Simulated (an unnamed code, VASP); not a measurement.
# CdF2: VASP beside the unnamed code, part 2 of 2

One calculation is typed for both programs; each brings its own data sets and cutoff. How far apart do they land?  The cell comes out of the VASP series on this material, whose earlier steps may have relaxed, scaled or displaced it; both programs get it as it stands.

VASP 6.6.1 and the unnamed code.

So far: Set-up; VASP: zone-centre phonons, RPBE.

**2. VASP: zone-centre phonons, RPBE (continued)**

Level of this step: RPBE; plane waves and PAW (Cd, F) (VASP).

Numbers of over 12 decimals in the logs are rounded to 6 here.

Parts of OUTCAR (step 2):

```text
ion  position               nearest neighbor table
   1  0.000  0.000  0.000-   2 2.42   3 2.42   2 2.42   2 2.42   2 2.42   3 2.42   3 2.42   3 2.42

  LATTYP: Found a face centered cubic cell.
 ALAT       =     5.5841394098

 Subroutine GETGRP returns: Found 48 space group operations
 (whereof 48 operations were pure point group operations)

The static configuration has the point symmetry O_h .

 Found     29 irreducible k-points:

   k-points           NKPTS =     29   k-points in BZ     NKDIM =     29   number of bands    NBANDS=     17

   dimension x,y,z NGX =    30 NGY =   30 NGZ =   30
   dimension x,y,z NGXF=    60 NGYF=   60 NGZF=   60

   ENCUT  =  520.0 eV  38.22 Ry    6.18 a.u.   7.34  7.34  7.34*2*pi/ulx,y,z

   NELECT =      26.0000    total number of electrons

 k-points in reciprocal lattice and weights: Automatic mesh
   0.00000000  0.00000000  0.00000000       0.002
   0.12500000  0.00000000  0.00000000       0.016
   0.25000000  0.00000000  0.00000000       0.016
   0.37500000  0.00000000  0.00000000       0.016
   0.50000000  0.00000000  0.00000000       0.008
   0.12500000  0.12500000  0.00000000       0.012
   0.25000000  0.12500000  0.00000000       0.047
   0.37500000  0.12500000  0.00000000       0.047
   0.50000000  0.12500000  0.00000000       0.047
[...]
-0.37500000  0.50000000  0.12500000       0.023
  -0.25000000  0.50000000  0.25000000       0.012

 average (electrostatic) potential at core
       1 -39.9325       2 -78.2885       3 -78.2885

  Total       -0.0168910     -0.0168910     -0.0168910      0.0000000      0.0000000     -0.0000000
  in kB       -0.6216647     -0.6216647     -0.6216647      0.0000000      0.0000000     -0.0000000
  external PRESSURE =      -0.6216647 kB  Pullay stress =       0.0000000 kB

  energy-cutoff  :      520.00
  volume of cell :       43.53
      direct lattice vectors                 reciprocal lattice vectors
     0.000000000  2.792069705  2.792069705    -0.179078624  0.179078624  0.179078624
     2.792069705  0.000000000  2.792069705     0.179078624 -0.179078624  0.179078624
     2.792069705  2.792069705  0.000000000     0.179078624  0.179078624 -0.179078624

 POSITION                                       TOTAL-FORCE (eV/Angst)
 -----------------------------------------------------------------------------------
      0.00000      0.00000      0.00000        -0.000000     -0.000000      0.000000
      4.18810      4.18810      4.18810        -0.000000     -0.000000      0.000000
      1.39603      1.39603      1.39603         0.000000      0.000000     -0.000000
 -----------------------------------------------------------------------------------
    total drift:                                0.000000     -0.000000      0.000000

 MACROSCOPIC STATIC DIELECTRIC TENSOR (including local field effects in DFT)
 ------------------------------------------------------
           2.768067     0.000000     0.000000
           0.000000     2.768067     0.000000
           0.000000     0.000000     2.768067
 ------------------------------------------------------

 PIEZOELECTRIC TENSOR (including local field effects)  for field in x, y, z        (C/m^2)
          XX          YY          ZZ          XY          YZ          ZX
  --------------------------------------------------------------------------------
  x     0.00000     0.00000     0.00000     0.00000     0.00000     0.00000
  y     0.00000     0.00000     0.00000     0.00000     0.00000     0.00000
  z     0.00000     0.00000     0.00000     0.00000     0.00000     0.00000

 BORN EFFECTIVE CHARGES (including local field effects) (in |e|, cummulative output)
 ---------------------------------------------------------------------------------
 ion    1
    1     2.46989     0.00000     0.00000
    2     0.00000     2.46989     0.00000
    3     0.00000     0.00000     2.46989
 ion    2
    1    -1.23495     0.00000     0.00000
    2     0.00000    -1.23495     0.00000
    3     0.00000     0.00000    -1.23495
 ion    3
    1    -1.23495     0.00000     0.00000
    2     0.00000    -1.23495     0.00000
    3     0.00000     0.00000    -1.23495

 Eigenvectors and eigenvalues of the dynamical matrix
 ----------------------------------------------------

   1 f  =    8.121788 THz    51.030701 2PiTHz  270.913696 cm-1    33.589002 meV
             X         Y         Z           dx          dy          dz
      0.000000  0.000000  0.000000     0.000000   -0.000000    0.000000
      4.188105  4.188105  4.188105     0.704667    0.058690   -0.000000
      1.396035  1.396035  1.396035    -0.704667   -0.058690    0.000000

   2 f  =    8.121788 THz    51.030701 2PiTHz  270.913696 cm-1    33.589002 meV
             X         Y         Z           dx          dy          dz
      0.000000  0.000000  0.000000     0.000000    0.000000    0.000000
      4.188105  4.188105  4.188105     0.018292   -0.219630   -0.671884
      1.396035  1.396035  1.396035    -0.018292    0.219630    0.671884

   3 f  =    8.121788 THz    51.030701 2PiTHz  270.913696 cm-1    33.589002 meV
             X         Y         Z           dx          dy          dz
      0.000000  0.000000  0.000000     0.000000    0.000000    0.000000
      4.188105  4.188105  4.188105     0.055767   -0.669566    0.220390
      1.396035  1.396035  1.396035    -0.055767    0.669566   -0.220390

   4 f  =    5.275934 THz    33.149671 2PiTHz  175.986215 cm-1    21.819500 meV
             X         Y         Z           dx          dy          dz
      0.000000  0.000000  0.000000    -0.270655    0.420141    0.008899
      4.188105  4.188105  4.188105     0.331614   -0.514769   -0.010903
      1.396035  1.396035  1.396035     0.331614   -0.514769   -0.010903

   5 f  =    5.275934 THz    33.149671 2PiTHz  175.986215 cm-1    21.819500 meV
             X         Y         Z           dx          dy          dz
      0.000000  0.000000  0.000000     0.035900    0.033662   -0.497423
      4.188105  4.188105  4.188105    -0.043986   -0.041244    0.609457
      1.396035  1.396035  1.396035    -0.043986   -0.041244    0.609457

   6 f  =    5.275934 THz    33.149671 2PiTHz  175.986215 cm-1    21.819500 meV
             X         Y         Z           dx          dy          dz
      0.000000  0.000000  0.000000    -0.418699   -0.268701   -0.048402
      4.188105  4.188105  4.188105     0.513003    0.329220    0.059303
      1.396035  1.396035  1.396035     0.513003    0.329220    0.059303

   7 f/i=    0.016843 THz     0.105829 2PiTHz    0.561831 cm-1     0.069658 meV
             X         Y         Z           dx          dy          dz
      0.000000  0.000000  0.000000    -0.286276   -0.596536    0.558873
      4.188105  4.188105  4.188105    -0.116825   -0.243439    0.228069
      1.396035  1.396035  1.396035    -0.116825   -0.243439    0.228069

   8 f/i=    0.016843 THz     0.105829 2PiTHz    0.561831 cm-1     0.069658 meV
             X         Y         Z           dx          dy          dz
      0.000000  0.000000  0.000000     0.813792   -0.263800    0.135278
      4.188105  4.188105  4.188105     0.332098   -0.107653    0.055205
      1.396035  1.396035  1.396035     0.332098   -0.107653    0.055205

   9 f/i=    0.016843 THz     0.105829 2PiTHz    0.561831 cm-1     0.069658 meV
             X         Y         Z           dx          dy          dz
      0.000000  0.000000  0.000000    -0.077048   -0.569827   -0.647695
      4.188105  4.188105  4.188105    -0.031442   -0.232539   -0.264316
      1.396035  1.396035  1.396035    -0.031442   -0.232539   -0.264316

 MACROSCOPIC STATIC DIELECTRIC TENSOR IONIC CONTRIBUTION
 ------------------------------------------------------
           7.888278     0.000000     0.000000
           0.000000     7.888278    -0.000000
          -0.000000     0.000000     7.888278
 ------------------------------------------------------

 ELASTIC MODULI CONTR FROM IONIC RELAXATION (kBar)
 Direction    XX          YY          ZZ          XY          YZ          ZX
 --------------------------------------------------------------------------------
 XX          -0.0000     -0.0000     -0.0000     -0.0000      0.0000     -0.0000
 YY          -0.0000     -0.0000     -0.0000     -0.0000      0.0000     -0.0000
 ZZ          -0.0000     -0.0000     -0.0000      0.0000      0.0000     -0.0000
 XY          -0.0000     -0.0000      0.0000     -5.1603      0.0000     -0.0000
 YZ           0.0000      0.0000      0.0000      0.0000     -5.1603     -0.0000
 ZX          -0.0000     -0.0000     -0.0000     -0.0000     -0.0000     -5.1603
 --------------------------------------------------------------------------------

 PIEZOELECTRIC TENSOR IONIC CONTR  for field in x, y, z        (C/m^2)
          XX          YY          ZZ          XY          YZ          ZX
  --------------------------------------------------------------------------------
  x    -0.00000    -0.00000    -0.00000     0.00000     0.00000    -0.00000
  y     0.00000     0.00000     0.00000    -0.00000    -0.00000     0.00000
  z    -0.00000    -0.00000     0.00000    -0.00000     0.00000     0.00000
```

Energies printed during the response cycles are not total energies of the cell.

**3. The unnamed code: zone-centre phonons, RPBE**

The unnamed code runs on its default PAW (the set named soft_2) files.

The same cell, functional and mesh now go to the unnamed code, which takes its cutoff from its data sets.

Input file input.yaml:

```yaml
crystal:
  lattice:
    - [0.0, 2.7920697049, 2.7920697049]
    - [2.7920697049, 0.0, 2.7920697049]
    - [2.7920697049, 2.7920697049, 0.0]
  atoms:
    - { symbol: Cd, position: [0.0, 0.0, 0.0] }
    - { symbol: F, position: [0.75, 0.75, 0.75] }
    - { symbol: F, position: [0.25, 0.25, 0.25] }
hamiltonian:
  xc: rpbe
  pseudopotentials: { kind: paw }
kpoints:
  mp_grid: { grid: [8, 8, 8] }
scf:
  occupations: { method: fixed }
phonons:
  method: dfpt
  qpoints: [[0, 0, 0]]
  dielectric: true
  rigid_motions: translations
```

Launch:

```sh
> dft run input.yaml --threads 4 --pin off --max-ram 9216MiB --backend cpu --events-out ev --progress --plain --runs-dir out
```

The program printed:

```text
Engine: dft, aarch64-unknown-linux-gnu
Pseudopotentials: kind: paw
Pseudopotential: Cd, paw, valence charge 20, recommended cutoff 420 eV (normal), Cd.paw
Pseudopotential: F, paw, valence charge 7, recommended cutoff 420 eV (normal), F.paw
Functional definition: RPBE
  parameter kappa = 0.804
  parameter beta = 0.066725
  exchange = rpbe_x(kappa = kappa, mu = beta*pi^2/3)
  correlation = pbe_c(beta = beta)
Crystal: 3 atoms, lattice volume = 43.532 Å³
Basis set: ecut = 420 eV, 869 PW (Γ), exchange–correlation on 54×54×54 points (8 copies of the dense FFT grid, shifted against one another)
Bands: 21, of which v1, the nominal top of the filled ones, is band 17 counted from 1 (16 counted from 0)
Symmetry: 48 space group operations
k-points: 95 of 512 (irreducible under 4 space group operations, time reversal used)
Non-local potential: Cd, projectors of the file, l = 0: 3, l = 1: 2, l = 2: 2, l = 3: 1
Non-local potential: F, projectors of the file, l = 0: 2, l = 1: 2, l = 2: 1
PAW form: soft (Blöchl's): semilocal exchange-correlation on the pseudo side does not see the compensation charge
PAW frozen core: Cd, regenerated for the run's functional, and the local potential with it (the file was generated under x = pbe(κ = 0.804, μ = 0.219515), c = pbe(β = 0.066725))
PAW frozen core: F, regenerated for the run's functional, and the local potential with it (the file was generated under x = pbe(κ = 0.804, μ = 0.219515), c = pbe(β = 0.066725))
PAW one-centre angular grid: Cd, 590 points (default); XC on 64 Gauss nodes
PAW one-centre angular grid: F, 110 points (default); XC on 64 Gauss nodes
Initial density: superposition of atomic densities (neutral atoms: chi_scale 0, normalization atom), corrected by the library's trained network
Initial wavefunctions: pseudopotential atomic-orbital guess
Functional: x = rpbe, c = pbe(β = 0.066725)
SCF iter   1: F=—  HF=-9884.552659 eV  |F-HF|=—  |Δ(HF+E_count)|=         —  Δρ=6.68e-3  dr2=1.65e-2  ethr=1.77e-3  ⟨swp⟩=4.3  Hψ=7221  notcnv=0  defer=180
preconditioner: auto → none  [insulator: Δε(μ)=2.986 eV  Ē_g=16.028 eV  n_scr=14 (ndim 8)  ℏωp=28.7 eV  f_vac=0.160  ε∞_Penn≈4.2]
SCF iter   2: F=—  HF=-9884.550273 eV  |F-HF|=—  |Δ(HF+E_count)|=   2.39e-3  Δρ=3.98e-3  dr2=2.70e-3  ethr=4.84e-5  ⟨swp⟩=2.1  Hψ=4183  notcnv=0  defer=186
SCF iter   3: F=—  HF=-9884.549630 eV  |F-HF|=—  |Δ(HF+E_count)|=   6.42e-4  Δρ=9.99e-4  dr2=2.80e-4  ethr=7.94e-6  ⟨swp⟩=2.0  Hψ=3424  notcnv=0  defer=186
SCF iter   4: F=—  HF=-9884.549679 eV  |F-HF|=—  |Δ(HF+E_count)|=   4.88e-5  Δρ=4.24e-4  dr2=3.60e-5  ethr=8.22e-7  ⟨swp⟩=2.8  Hψ=3218  notcnv=0  defer=186
SCF iter   5: F=—  HF=-9884.549691 eV  |F-HF|=—  |Δ(HF+E_count)|=   1.14e-5  Δρ=2.64e-5  dr2=2.24e-7  ethr=1.06e-7  ⟨swp⟩=2.0  Hψ=3077  notcnv=0  defer=36
SCF iter   6: F=—  HF=-9884.549698 eV  |F-HF|=—  |Δ(HF+E_count)|=   7.55e-6  Δρ=3.81e-6  dr2=2.97e-9  ethr=6.59e-10  ⟨swp⟩=2.0  Hψ=3206  notcnv=0
SCF iter   7: F=-9884.549698 eV  HF=-9884.549698 eV  |F-HF|=3.78e-10  |Δ(HF+E_count)|=   1.35e-8  Δρ=5.50e-7  dr2=6.30e-11  ethr=1.00e-12  ⟨swp⟩=5.0  Hψ=11786  notcnv=0
SCF 1 converged in 7 iterations: F = -9884.549698 eV  dr2 = 6.30e-11
  greatest PAW one-centre occupation: 1.001 electrons in one spin orbital (limit 2), on the Cd atom at site 0 (counted from 0), in its partial waves of l = 1
DFPT response loops at Γ: preconditioner auto → none (the input reference at scf.mixing.eps_inf says where Resta's filter doesn't serve); β = 0.50; Broyden in place of MSR1
SCF converged after 7 iterations
Free energy (F): -9884.549698 eV
Harris-Foulkes:  -9884.549698 eV  (|F-HF|=3.78e-10)
Internal energy: -9884.549698 eV  (E = F + TS)
E sigma→0 (E₀):  -9884.549698 eV
Fermi energy:    5.123626 eV
--- Per-component energies (eV) ---
  E_band       = -525.169372
  E_kinetic    = 917.229591
  E_local      = -4450.988125  (includes V_loc(G=0)·N_el)
  E_nonlocal   = 180.833276
  E_hartree    = 1964.148006
  E_xc         = -336.071393
  E_vxc        = -424.172247  (∫ρ·V_xc dr)
  E_paw        = -4498.947586  (= ΣΔE_a)
  E_vpaw       = -676.371978  (= ΣTr[D̂ρ^β])
  E_aug_tail   = 0.004119  (compensation charges beyond the density's cutoff)
  E_ewald      = -3660.599788
  E_core_change = -0.157798  (= ΣΔE_core)
  E_smearing   = -0.000000  (= −TS)
  E_closure    = 0.000000  (closes the sum)
  Σ components = -9884.549698   (vs F -9884.549698, Δ=0.00e0)
--- Band table (eV; the first three rows and the last of 95) ---
  k-point 0: bands = [... 13 lower, 4.3991, 4.5077, 4.5077, 4.5077, 8.0375, 17.5094, 17.5094, 17.5094]
  k-point 1: bands = [... 13 lower, 4.2590, 4.4866, 4.5727, 4.5727, 8.5586, 16.8341, 17.6931, 17.6931]
  k-point 2: bands = [... 13 lower, 4.0123, 4.0993, 4.6297, 4.6297, 9.7263, 15.7002, 18.1595, 18.1595]
  k-point 94: bands = [... 13 lower, 3.8392, 3.8392, 4.7217, 5.1236, 12.4480, 16.2690, 16.2690, 16.6223]
--- Phonons (Γ-DFPT): 2 representative perturbations + reference, on 95 of 512 k-points (Σ response iterations 8) ---
  k mesh reduced under 4 symmetry operations, with k and −k counted as one. Each operation leaves every solved perturbation unchanged. A smaller set is not considered because the run solves the response to a homogeneous field
  ASR residual: 3.352e-4 → 0.000e0 eV/Å²; symmetrization residual: 1.023e-6 eV/Å²
  ASR residual per site (eV/Å²): 1.62e-4 3.35e-4 3.35e-4
  Γ frequencies (cm⁻¹): 0.00 0.00 0.00 164.37 164.37 164.37 265.44 265.44 265.44
  ε∞ (high-frequency dielectric tensor):
        2.812405    -0.000000     0.000000
        0.000000     2.812405     0.000000
        0.000000     0.000000     2.812405
  ε⁰ (static dielectric tensor: ions relaxed, cell fixed):
       12.030988    -0.000000    -0.000000
       -0.000000    12.030988    -0.000000
       -0.000000    -0.000000    12.030988
  ε⁰ − ε∞ (ionic part):
        9.218583    -0.000000    -0.000000
       -0.000000     9.218583    -0.000000
       -0.000000    -0.000000     9.218583
  softest optical mode at Γ: 164.37 cm⁻¹; the repairs (sum rule, projections) moved no ω² at Γ by more than (2.22 cm⁻¹)²
  Born effective charges Z* (e; rows j = field, columns β = displacement):
    site 0:
         2.50149   -0.00000    0.00000
         0.00000    2.50149    0.00000
         0.00000   -0.00000    2.50149
    site 1:
        -1.25074    0.00000   -0.00000
        -0.00000   -1.25074   -0.00000
         0.00000    0.00000   -1.25074
    site 2:
        -1.25074    0.00000    0.00000
        -0.00000   -1.25074   -0.00000
         0.00000    0.00000   -1.25074
  Z* charge neutrality: 7.702e-5 e pre-enforcement
  k-mesh period / interband length: 31.6 Å / 1.38 Å = 22.88 at k = (0.0000, 0.0000, 0.0000), direct gap 3.530 eV — 14 or more, which is no proof of convergence
  optical modes at Γ without the LO–TO term, one row a degenerate level:
      ω (cm⁻¹)  modes    IR ((D/Å)²/amu)
        164.37      3            15.2508
        265.44      3             0.0000
  optical modes at Γ + LO–TO along q̂ = [1.0000, 0.0000, 0.0000]:
      ω (cm⁻¹)  modes    IR ((D/Å)²/amu)
        164.37      2            10.1672
        265.44      3             0.0000
        339.97      1             5.0836
  optical modes at Γ + LO–TO along q̂ = [0.0000, 1.0000, 0.0000]:
      ω (cm⁻¹)  modes    IR ((D/Å)²/amu)
        164.37      2            10.1672
        265.44      3             0.0000
        339.97      1             5.0836
  optical modes at Γ + LO–TO along q̂ = [0.0000, 0.0000, 1.0000]:
      ω (cm⁻¹)  modes    IR ((D/Å)²/amu)
        164.37      2            10.1672
        265.44      3             0.0000
        339.97      1             5.0836
--- Phonons (arbitrary-q DFPT): 1 explicit q-point ---
  q = [0, 0, 0] (of the zone-centre solve; hermiticity 6.16e-7, symmetrization 1.50e-8): -0.00 0.00 0.00 164.37 164.37 164.37 265.44 265.44 265.44
  sum rule: each row above includes the acoustic sum rule's correction from the zone centre's row sums; it moved no ω² by more than (2.19 cm⁻¹)²
```

Run time: 11 s. Hardware: 4 threads of Arm Neoverse V2, shared host; peak memory 0.6 GiB; 42 s of CPU time.

**4. Comparison**

Known differences besides the PAW data sets themselves: the data sets hold 34 valence electrons in the unnamed code (default PAW (the set named soft_2) files) and 26 in VASP; the cutoff is 420 eV in the unnamed code and 520 eV in VASP; the unnamed code makes its cores anew for this functional, VASP keeps those of its PBE data sets; VASP leaves aspherical gradient terms in its spheres out (LASPH is not set), the unnamed code keeps them. Total energies have different zeros and are not compared.

The two programs side by side:

```csv
quantity,unnamed code,VASP,difference
ε∞ xx,2.81,2.77,+1.60 %
ε∞ yy,2.81,2.77,+1.60 %
ε∞ zz,2.81,2.77,+1.60 %
Born charge of Cd1 (mean of the diagonal) (e),2.50,2.47,+0.03
Born charge of F2 (mean of the diagonal) (e),-1.25,-1.23,-0.02
mode 4 to 6 (cm⁻¹),164.4,176.0,-6.60 %
mode 7 to 9 (cm⁻¹),265.4,270.9,-2.02 %
```

**5. Looking for the cause**

The difference is large enough to ask for its cause, so further runs change the set-up of one program at a time, as the table lists.

```csv
run,difference in mode 4 to 6 (%)
as above,-6.6
"cores kept as stored, as VASP does",-6.6
The unnamed code's larger PAW set (cutoff 1300 eV),-6.1
norm-conserving potentials (cutoff 1320 eV),-6.3
```

Wall times of the further runs, in the table's order: the unnamed code 11 s, the unnamed code 51 s and the unnamed code 48 s, on 4 threads of Arm Neoverse V2, shared host.

**6. What came out**

| Quantity | Value |
| --- | --- |
| difference in mode 4 to 6 (zone-centre phonons, RPBE) | -6.6 % |

The difference in mode 4 to 6 is -6.6 % (zone-centre phonons, RPBE), beyond the 3 % picked in this series as the mark of a large difference. For zone-centre phonons, RPBE: no further run halves the difference in mode 4 to 6; only the unnamed code's side was varied, and the unnamed code's runs with other potentials lie closer to each other than to VASP, which for this quantity points to VASP's side; this was not tested here. Differences of this kind measure data sets and numerical settings, not the functional's error against experiment.

[Lines on the potential files, build, host, timing and source positions are cut from VASP's logs without a mark.]

[Logs are printed without paths, hosts, clocks, repeated set-up lines and the standing remarks that a program may print on its own settings, such as how far it seeks lower states.]

[Hosts, paths, dates, database ids (printed as entryN), source tags and the programs' standing remarks are cut or masked in the printed files.]
